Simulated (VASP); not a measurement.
# Ti2CN (R-3m) in VASP: single point with r2SCAN

Aim: the single point of Ti2CN with r2SCAN.

Everything below comes from runs of VASP 6.6.1. Logs are shortened: lines on timing, memory, paths and dates and some standing lists are left out, and cuts for length are marked.

**1. The cell of the first run**

It takes space group R-3m (No. 166, trigonal). Conventional cell: a = 3.027 Å, b = 3.027 Å, c = 14.867 Å, α = 90.00°, β = 90.00°, γ = 120.00°. Within 2.8 Å of Ti (site symmetry 3m) lie 3 C at 2.14 Å and 3 N at 2.15 Å. C (site symmetry -3m) has 6 Ti at 2.14 Å within 2.8 Å. N (site symmetry -3m) has 6 Ti at 2.15 Å within 2.8 Å.

**2. Single point, r2SCAN**

File POSCAR:

```
Ti2CN
1.0
    1.5136240200      0.8738912300      4.9555283100
   -1.5136240200      0.8738912300      4.9555283100
    0.0000000000     -1.7477824700      4.9555283100
Ti C N
2 1 1
Direct
    0.7492334200      0.7492334200      0.7492334200
    0.2507665800      0.2507665800      0.2507665800
    0.0000000000      0.0000000000      0.0000000000
    0.5000000000      0.5000000000      0.5000000000
```

File INCAR.step1:

```
SYSTEM = Ti2CN
PREC = Accurate
ENCUT = 660
ISMEAR = 1
SIGMA = 0.05
LREAL = .FALSE.
LASPH = .TRUE.
NELM = 120
NBANDS = 24
GGA = PE
ALGO = Normal
EDIFF = 1E-5
LWAVE = .TRUE.
LCHARG = .FALSE.
GGA_COMPAT = .FALSE.
```

File INCAR.step2:

```
SYSTEM = Ti2CN
PREC = Accurate
ENCUT = 660
EDIFF = 1E-6
ISMEAR = 1
SIGMA = 0.05
LREAL = .FALSE.
LASPH = .TRUE.
NELM = 120
ALGO = Normal
ISIF = 2
LWAVE = .FALSE.
LCHARG = .FALSE.
METAGGA = R2SCAN
LMIXTAU = .TRUE.
NBANDS = 24
ISTART = 1
GGA_COMPAT = .FALSE.
```

File KPOINTS:

```
Automatic mesh
0
G
  9 9 9
  0 0 0
```

Potentials or basis: VASP PAW PBE potentials, release 64 (Ti_sv, C, N).

Run with:

```
$ cat potpaw_PBE.64/Ti_sv/POTCAR potpaw_PBE.64/C/POTCAR potpaw_PBE.64/N/POTCAR > POTCAR
$ cp INCAR.step1 INCAR
$ mpirun -np 1 vasp_std > vasp.out
$ cp INCAR.step2 INCAR
$ mpirun -np 1 vasp_std > vasp.out
```

OUTCAR:

```text
SYSTEM = Ti2CN
   PREC = Accurate
   ENCUT = 660
   EDIFF = 1E-6
   ISMEAR = 1
   LREAL = .FALSE.
   LASPH = .TRUE.
   NELM = 120
   ISIF = 2
   METAGGA = R2SCAN
   ISTART = 1

 ion  position               nearest neighbor table
   1  0.749  0.749  0.749-   3 2.14   3 2.14   3 2.14   4 2.15   4 2.15   4 2.15
   2  0.251  0.251  0.251-   3 2.14   3 2.14   3 2.14   4 2.15   4 2.15   4 2.15
   3  0.000  0.000  0.000-   1 2.14   2 2.14   1 2.14   1 2.14   2 2.14   2 2.14
   4  0.500  0.500  0.500-   2 2.15   1 2.15   2 2.15   2 2.15   1 2.15   1 2.15

  LATTYP: Found a trigonal (rhomboedric) cell.
 ALAT       =     5.2547125884
 COS(alpha) =     0.8340535056

  Lattice vectors:

 A1 = (   1.5136240200,   0.8738912300,   4.9555283100)
 A2 = (  -1.5136240200,   0.8738912300,   4.9555283100)
 A3 = (   0.0000000000,  -1.7477824700,   4.9555283100)

Analysis of symmetry for initial positions (statically):
=====================================================================
 Subroutine PRICEL returns:
 Original cell was already a primitive cell.

 Routine SETGRP: Setting up the symmetry group for a
 trigonal (rhombohedral) supercell.

 Subroutine GETGRP returns: Found 12 space group operations
 (whereof 12 operations were pure point group operations)
 out of a pool of 12 trial point group operations.

The static configuration has the point symmetry D_3d.

Analysis of symmetry for dynamics (positions and initial velocities):
=====================================================================
 Subroutine PRICEL returns:
 Original cell was already a primitive cell.

 Routine SETGRP: Setting up the symmetry group for a
 trigonal (rhombohedral) supercell.

 Subroutine GETGRP returns: Found 12 space group operations
 (whereof 12 operations were pure point group operations)
 out of a pool of 12 trial point group operations.

The dynamic configuration has the point symmetry D_3d.

 Subroutine INISYM returns: Found 12 space group operations
 (whereof 12 operations are pure point group operations),
 and found     1 'primitive' translations

----------------------------------------------------------------------------------------

                                     Primitive cell

  volume of cell :      39.3293

  direct lattice vectors                    reciprocal lattice vectors
     1.513624020  0.873891230  4.955528310     0.330333024  0.190717861  0.067264944
[... 84 lines left out ...]
   ISPIN  =      1    spin polarized calculation?
   LNONCOLLINEAR =      F non collinear calculations
   LSORBIT =      F    spin-orbit coupling
   LASPH  =      T    aspherical Exc in radial PAW
   ENCUT  =  660.0 eV  48.51 Ry    6.96 a.u.  11.01 11.01 11.01*2*pi/ulx,y,z
   NELM   =    120;   NELMIN=  2; NELMDL=  0     # of ELM steps
   EDIFF  = 0.1E-05   stopping-criterion for ELM
   LREAL  =      F    real-space projection
   EDIFFG = 0.1E-04   stopping-criterion for IOM
   NSW    =      0    number of steps for IOM
   IBRION =     -1    ionic relax: 0-MD 1-quasi-New 2-CG
   NFREE  =      0    steps in history (QN), initial steepest desc. (CG)
   ISIF   =      2    stress and relaxation
   ISYM   =      2    0-nonsym 1-usesym 2-fastsym
   POTIM  = 0.5000    time-step for ionic-motion
   TEBEG  =    0.0;   TEEND  =   0.0 temperature during run
   PSTRESS=    0.0 pullay stress
   NELECT =      33.0000    total number of electrons
   NUPDOWN=      -1.0000    fix difference up-down
   EMIN   =  10.00;   EMAX   =-10.00  energy-range for DOS
   EFERMI =   0.00;   METHOD = LEGACY
   ISMEAR =     1;   SIGMA  =   0.05  broadening in eV -4-tet -1-fermi 0-gaus
   EFERMI_NEDOS =   21; number of points for ismear=-14 and -15
   IALGO  =     38    algorithm
   IMIX   =      4    mixing-type and parameters
     AMIX     =   0.40;   BMIX     =  1.00
     AMIX_MAG =   1.60;   BMIX_MAG =  1.00
  volume/ion in A,a.u.               =       9.83        66.35
  Fermi-wavevector in a.u.,A,eV,Ry     =   1.544095  2.917916 32.439399  2.384229
  Thomas-Fermi vector in A             =   2.649664
   LORBIT       =      0    0 simple, 1 ext, 2 COOP (PROOUT), +10 PAW based schemes
   METAGGA = R2SCAN    functional components
   LHFCALC =     F    Hartree Fock is set to
   AEXX    =    0.0000 exact exchange contribution
   IVDW    =     0    specifies the selected vdW correction
   LEPSILON=     F    determine dielectric tensor
   LRPA    =     F    only Hartree local field effects (RPA)
 non-spin polarized calculation
 Methfessel and Paxton  Order N= 1 SIGMA  =   0.05
  energy-cutoff  :      660.00
  volume of cell :       39.33
 maximum number of plane-waves:      1533
 NGX is ok and might be reduce to    48
   NGX = 23   NGY = 23   NGZ = 23

 number of electron      33.0000000 magnetization

 Free energy of the ion-electron system (eV)
  ---------------------------------------------------
  ext. energy  EPLUGINS =         0.00000000
  ---------------------------------------------------
  free energy    TOTEN  =       -51.03756779 eV

  energy without entropy =      -51.03665592  energy(sigma->0) =      -51.03726384

 E-fermi :  10.7927     XC(G=0): -13.7329

 val. band max:       10.7887830388   @ k =   0.1111   0.1111   0.1111
 cond. band min:      10.7947851601   @ k =  -0.4444   0.4444   0.3333
 fundamental gap:      0.0060021213
 Fermi energy:        10.7926860797

 k-point     1 :       0.0000    0.0000    0.0000
  band No.  band energies     occupation
      1     -49.1841      2.00000
      2     -49.0987      2.00000
      3     -24.7163      2.00000
      4     -24.1874      2.00000
      5     -24.1874      2.00000
      6     -24.1380      2.00000
[... 637 lines left out ...]
     23      13.8318      0.00000
     24      15.3099      0.00000

 [... further k-points ...]
[... 5 lines left out ...]
  --------------------------------------------------------------------------------------
  -------------------------------------------------------------------------------------
  Total       -0.0959393     -0.0959393      0.2239110      0.0000000     -0.0000000      0.0000000
  in kB       -3.9083233     -3.9083233      9.1215672      0.0000000     -0.0000000      0.0000000
  external PRESSURE =       0.4349735 kB  Pullay stress =       0.0000000 kB

 VOLUME and BASIS-vectors are now :
 -----------------------------------------------------------------------------
  energy-cutoff  :      660.00
  volume of cell :       39.33
      direct lattice vectors                 reciprocal lattice vectors
     1.513624020  0.873891230  4.955528310     0.330333024  0.190717861  0.067264944
    -1.513624020  0.873891230  4.955528310    -0.330333024  0.190717861  0.067264944
     0.000000000 -1.747782470  4.955528310     0.000000000 -0.381435722  0.067264944

 POSITION                                       TOTAL-FORCE (eV/Angst)
 -----------------------------------------------------------------------------------
      0.00000     -0.00000     11.13854         0.000000      0.000000     -0.081642
      0.00000     -0.00000      3.72804         0.000000     -0.000000      0.081642
      0.00000      0.00000      0.00000         0.000000      0.000000     -0.000000
      0.00000     -0.00000      7.43329        -0.000000      0.000000     -0.000000
 -----------------------------------------------------------------------------------
    total drift:                                0.000000      0.000000     -0.000000

  FREE ENERGIE OF THE ION-ELECTRON SYSTEM (eV)
  ---------------------------------------------------
  free  energy   TOTEN  =       -51.0375677920 eV

  energy  without entropy=      -51.0366559222  energy(sigma->0) =      -51.03726384
```

OUTCAR.step1:

```text
SYSTEM = Ti2CN
   PREC = Accurate
   ENCUT = 660
   ISMEAR = 1
   LREAL = .FALSE.
   LASPH = .TRUE.
[... 878 lines left out ...]
      0.00000     -0.00000      3.72804        -0.000000     -0.000000      0.027110
      0.00000      0.00000      0.00000         0.000000      0.000000      0.000000
      0.00000     -0.00000      7.43329        -0.000000      0.000000     -0.000000
 -----------------------------------------------------------------------------------
    total drift:                                0.000000      0.000000     -0.000000

  FREE ENERGIE OF THE ION-ELECTRON SYSTEM (eV)
  ---------------------------------------------------
  free  energy   TOTEN  =       -38.4806178269 eV

  energy  without entropy=      -38.4799221332  energy(sigma->0) =      -38.48038593
```

OSZICAR.step1:

```text
N       E                     dE             d eps       ncg     rms          rms(c)
DAV:   1     0.413217042842E+03    0.41322E+03   -0.19058E+04  4080   0.200E+03
DAV:   2     0.569247596902E+01   -0.40752E+03   -0.38800E+03  4248   0.542E+02
DAV:   3    -0.461936666839E+02   -0.51886E+02   -0.50645E+02  6496   0.165E+02
DAV:   4    -0.496831249119E+02   -0.34895E+01   -0.34783E+01  5584   0.405E+01
DAV:   5    -0.498063291150E+02   -0.12320E+00   -0.12320E+00  5512   0.677E+00    0.261E+01
DAV:   6    -0.391745400029E+02    0.10632E+02   -0.66301E+01  5160   0.732E+01    0.873E+00
DAV:   7    -0.385650737449E+02    0.60947E+00   -0.98833E+00  5160   0.282E+01    0.694E+00
DAV:   8    -0.384776048081E+02    0.87469E-01   -0.49614E-01  5088   0.675E+00    0.362E+00
DAV:   9    -0.384868222095E+02   -0.92174E-02   -0.25992E-01  5416   0.417E+00    0.106E+00
DAV:  10    -0.384839218314E+02    0.29004E-02   -0.95522E-02  5200   0.332E+00    0.398E-01
DAV:  11    -0.384805573115E+02    0.33645E-02   -0.13024E-02  6144   0.846E-01    0.152E-01
DAV:  12    -0.384806384968E+02   -0.81185E-04   -0.65893E-04  4576   0.225E-01    0.295E-02
DAV:  13    -0.384806205850E+02    0.17912E-04   -0.10682E-04  6176   0.885E-02    0.237E-02
DAV:  14    -0.384806178269E+02    0.27580E-05   -0.34312E-05  3904   0.546E-02
   1 F= -.38480618E+02 E0= -.38480386E+02  d E =-.695694E-03
```

Wall time 25 min (1 thread of Intel Xeon Platinum 8259CL at 2.50GHz (Skylake/Cascade Lake), shared host); peak memory 0.44 GiB.

What came out:

| Item | Value |
| --- | --- |
| Free energy | -51.0376 eV |
| Pressure | 0.0 GPa |
| Largest force | 0.082 eV/Å |
| Band gap on the k mesh | zero (an odd number of electrons rules out a gap without spin polarisation) |

Forces on the atoms (eV/Å):
```
Ti   0.000  0.000 -0.082
Ti   0.000  0.000  0.082
C    0.000  0.000  0.000
N    0.000  0.000  0.000
```

Stress tensor (GPa, compression positive):
```
-0.39  0.00  0.00
 0.00 -0.39  0.00
 0.00  0.00  0.91
```

Levels at points of the mesh, in eV from the Fermi level:
```csv
k point,band 13,band 14,band 15,band 16,band 17,band 18,band 19,band 20,band 21,band 22
"(0.00, 0.00, 0.00)",-4.88,-0.72,-0.51,-0.51,-0.16,-0.14,-0.14,0.87,0.87,2.18
```

Caveat: the PAW data sets were made with another functional, which shifts forces and pressure a little.
